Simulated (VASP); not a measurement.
# Si (Fd-3m) in VASP: further runs

Runs on Si. Level: PBE. Tasks: single point.

Everything below comes from runs of VASP 6.6.1. Logs are shortened: lines on timing, memory, paths and dates and some standing lists are left out, and cuts for length are marked.

## (1) The structure

Symmetry: Fd-3m, No. 227, cubic system. The conventional cell has a = 4.913 Å, b = 4.913 Å, c = 4.913 Å, α = 90.00°, β = 90.00°, γ = 90.00°. Around Si (site symmetry -43m) lie 4 Si at 2.13 Å.

## (2) Single point, PBE

INCAR

```
SYSTEM = Si
ALGO = Normal
EDIFF = 1E-6
ENCUT = 520
GGA = PE
ISIF = 2
ISMEAR = 1
ISYM = 0
LASPH = .TRUE.
LCHARG = .TRUE.
LELF = .TRUE.
LREAL = .FALSE.
LVHAR = .TRUE.
LWAVE = .FALSE.
NBANDS = 11
NELECT = 7.0
NELM = 60
PREC = Accurate
SIGMA = 0.1
```

KPOINTS

```
k-points
0
G
  8 8 8
  0 0 0
```

POSCAR

```
Si
1.0
    0.0000000000      2.4563683340      2.4563683340
    2.4563683340      0.0000000000      2.4563683340
    2.4563683340      2.4563683340      0.0000000000
Si
2
Direct
    0.2500000000      0.2500000000      0.2500000000
    0.0000000000      0.0000000000      0.0000000000
```

Potentials or basis: VASP PAW PBE potentials, release 64 (Si).

The run is started by

```console
$ cat potpaw_PBE.64/Si/POTCAR > POTCAR
$ mpirun -np 1 vasp_std > vasp.out
```

OUTCAR:

```text
SYSTEM = Si
   EDIFF = 1E-6
   ENCUT = 520
   GGA = PE
   ISIF = 2
   ISMEAR = 1
   ISYM = 0
   LASPH = .TRUE.
   LREAL = .FALSE.
   NELECT = 7.0
   NELM = 60
   PREC = Accurate

 ion  position               nearest neighbor table
   1  0.250  0.250  0.250-   2 2.13   2 2.13   2 2.13   2 2.13
   2  0.000  0.000  0.000-   1 2.13   1 2.13   1 2.13   1 2.13

IMPORTANT INFORMATION: All symmetrisations will be switched off!
NOSYMM: (Re-)initialisation of all symmetry stuff for point group C_1.

----------------------------------------------------------------------------------------

                                     Primitive cell

  volume of cell :      29.6422

  direct lattice vectors                    reciprocal lattice vectors
     0.000000000  2.456368334  2.456368334    -0.203552534  0.203552534  0.203552534
     2.456368334  0.000000000  2.456368334     0.203552534 -0.203552534  0.203552534
     2.456368334  2.456368334  0.000000000     0.203552534  0.203552534 -0.203552534

  length of vectors
     3.473829412  3.473829412  3.473829412     0.352563332  0.352563332  0.352563332

  position of ions in fractional coordinates (direct lattice)
     0.250000000  0.250000000  0.250000000
     0.000000000  0.000000000  0.000000000

  ion indices of the primitive-cell ions
   primitive index   ion index
                 1           1
                 2           2

----------------------------------------------------------------------------------------

 KPOINTS: k-points

Automatic generation of k-mesh.
 Grid dimensions read from file:
 generate k-points for:    8    8    8

 Generating k-lattice:

  Cartesian coordinates                     Fractional coordinates (reciprocal lattice)
    -0.025444067  0.025444067  0.025444067     0.125000000  0.000000000  0.000000000
     0.025444067 -0.025444067  0.025444067     0.000000000  0.125000000  0.000000000
     0.025444067  0.025444067 -0.025444067     0.000000000  0.000000000  0.125000000

  Length of vectors
     0.044070416  0.044070416  0.044070416

  Shift w.r.t. Gamma in fractional coordinates (k-lattice)
     0.000000000  0.000000000  0.000000000

 Subroutine IBZKPT returns following result:
 ===========================================

 Found    260 irreducible k-points:

 Following reciprocal coordinates:
            Coordinates               Weight
  0.000000  0.000000  0.000000      1.000000
  0.125000  0.000000  0.000000      2.000000
  0.000000  0.125000  0.000000      2.000000
  0.000000  0.000000  0.125000      2.000000
  0.125000  0.125000  0.125000      2.000000
[... 43 lines left out ...]
   NFREE  =      0    steps in history (QN), initial steepest desc. (CG)
   ISIF   =      2    stress and relaxation
   ISYM   =      0    0-nonsym 1-usesym 2-fastsym
   POTIM  = 0.5000    time-step for ionic-motion
   TEBEG  =    0.0;   TEEND  =   0.0 temperature during run
   PSTRESS=    0.0 pullay stress
   NELECT =       7.0000    total number of electrons
   NUPDOWN=      -1.0000    fix difference up-down
   EMIN   =  10.00;   EMAX   =-10.00  energy-range for DOS
   EFERMI =   0.00;   METHOD = LEGACY
   ISMEAR =     1;   SIGMA  =   0.10  broadening in eV -4-tet -1-fermi 0-gaus
   EFERMI_NEDOS =   21; number of points for ismear=-14 and -15
   IALGO  =     38    algorithm
   IMIX   =      4    mixing-type and parameters
     AMIX     =   0.40;   BMIX     =  1.00
     AMIX_MAG =   1.60;   BMIX_MAG =  1.00
  volume/ion in A,a.u.               =      14.82       100.02
  Fermi-wavevector in a.u.,A,eV,Ry     =   1.011899  1.912213 13.931556  1.023940
  Thomas-Fermi vector in A             =   2.144977
   LORBIT       =      0    0 simple, 1 ext, 2 COOP (PROOUT), +10 PAW based schemes
   GGA     = PE    functional components
   LHFCALC =     F    Hartree Fock is set to
   AEXX    =    0.0000 exact exchange contribution
   IVDW    =     0    specifies the selected vdW correction
   LEPSILON=     F    determine dielectric tensor
   LRPA    =     F    only Hartree local field effects (RPA)
 non-spin polarized calculation
 Methfessel and Paxton  Order N= 1 SIGMA  =   0.10
  energy-cutoff  :      520.00
  volume of cell :       29.64
 maximum number of plane-waves:       821
 NGX is ok and might be reduce to    28
   NGX = 13   NGY = 13   NGZ = 13

 number of electron       7.0000000 magnetization

 Free energy of the ion-electron system (eV)
  ---------------------------------------------------
  ext. energy  EPLUGINS =         0.00000000
  ---------------------------------------------------
  free energy    TOTEN  =       -17.31784951 eV

  energy without entropy =      -17.31692762  energy(sigma->0) =      -17.31754221

 E-fermi :   7.2997     XC(G=0): -10.2053

 val. band max:        7.2820792834   @ k =   0.1250   0.0000   0.3750
 cond. band min:       7.3411641224   @ k =  -0.1250   0.3750  -0.1250
 fundamental gap:      0.0590848390
 Fermi energy:         7.2997315016

 k-point     1 :       0.0000    0.0000    0.0000
  band No.  band energies     occupation
      1      -4.8384      2.00000
      2       9.2358     -0.00000
      3       9.2358     -0.00000
      4       9.2358     -0.00000
      5      12.1728      0.00000
      6      12.1728      0.00000
      7      12.1728      0.00000
      8      16.5123      0.00000
      9      17.3338      0.00000
     10      17.3338      0.00000
     11      19.2778      0.00000
[... 309 lines left out ...]
 k-point    24 :       0.1250    0.1250   -0.1250
  band No.  band energies     occupation
      1      -3.8990      2.00000
      2       5.7154      2.00000
      3       7.5868     -0.00038
      4       7.8730     -0.00000
      5      11.7018      0.00000
      6      14.1003      0.00000
      7      14.3650      0.00000
      8      14.4773      0.00000
      9      18.0058      0.00000
     10      19.7866      0.00000
     11      21.4118      0.00000

 [... further k-points ...]
[... 5 lines left out ...]
  --------------------------------------------------------------------------------------
  -------------------------------------------------------------------------------------
  Total       -2.1553669     -2.1553672     -2.1553671      0.0000035      0.0000016      0.0000046
  in kB     -116.4987687   -116.4987803   -116.4987779      0.0001880      0.0000887      0.0002488
  external PRESSURE =    -116.4987756 kB  Pullay stress =       0.0000000 kB

 VOLUME and BASIS-vectors are now :
 -----------------------------------------------------------------------------
  energy-cutoff  :      520.00
  volume of cell :       29.64
      direct lattice vectors                 reciprocal lattice vectors
     0.000000000  2.456368334  2.456368334    -0.203552534  0.203552534  0.203552534
     2.456368334  0.000000000  2.456368334     0.203552534 -0.203552534  0.203552534
     2.456368334  2.456368334  0.000000000     0.203552534  0.203552534 -0.203552534

 POSITION                                       TOTAL-FORCE (eV/Angst)
 -----------------------------------------------------------------------------------
      1.22818      1.22818      1.22818         0.000000      0.000001      0.000001
      0.00000      0.00000      0.00000        -0.000000     -0.000001     -0.000001
 -----------------------------------------------------------------------------------
    total drift:                                0.000000     -0.000000     -0.000000

  FREE ENERGIE OF THE ION-ELECTRON SYSTEM (eV)
  ---------------------------------------------------
  free  energy   TOTEN  =       -17.3178495109 eV

  energy  without entropy=      -17.3169276187  energy(sigma->0) =      -17.31754221
```

Wall time 2.1 min (1 thread of Intel Xeon 8259CL, shared host); peak memory 0.19 GiB.

What came out:

```yaml
Free_energy: -17.3178 eV
Band_gap_on_the_k_mesh: none (metal or under the smearing width)
```

Caveat: the cell carries a net charge on a neutralising background, which shifts energy and pressure; the cell is charged against a uniform background, so pressure and absolute levels hang on convention.

[end of part 1 of 2]
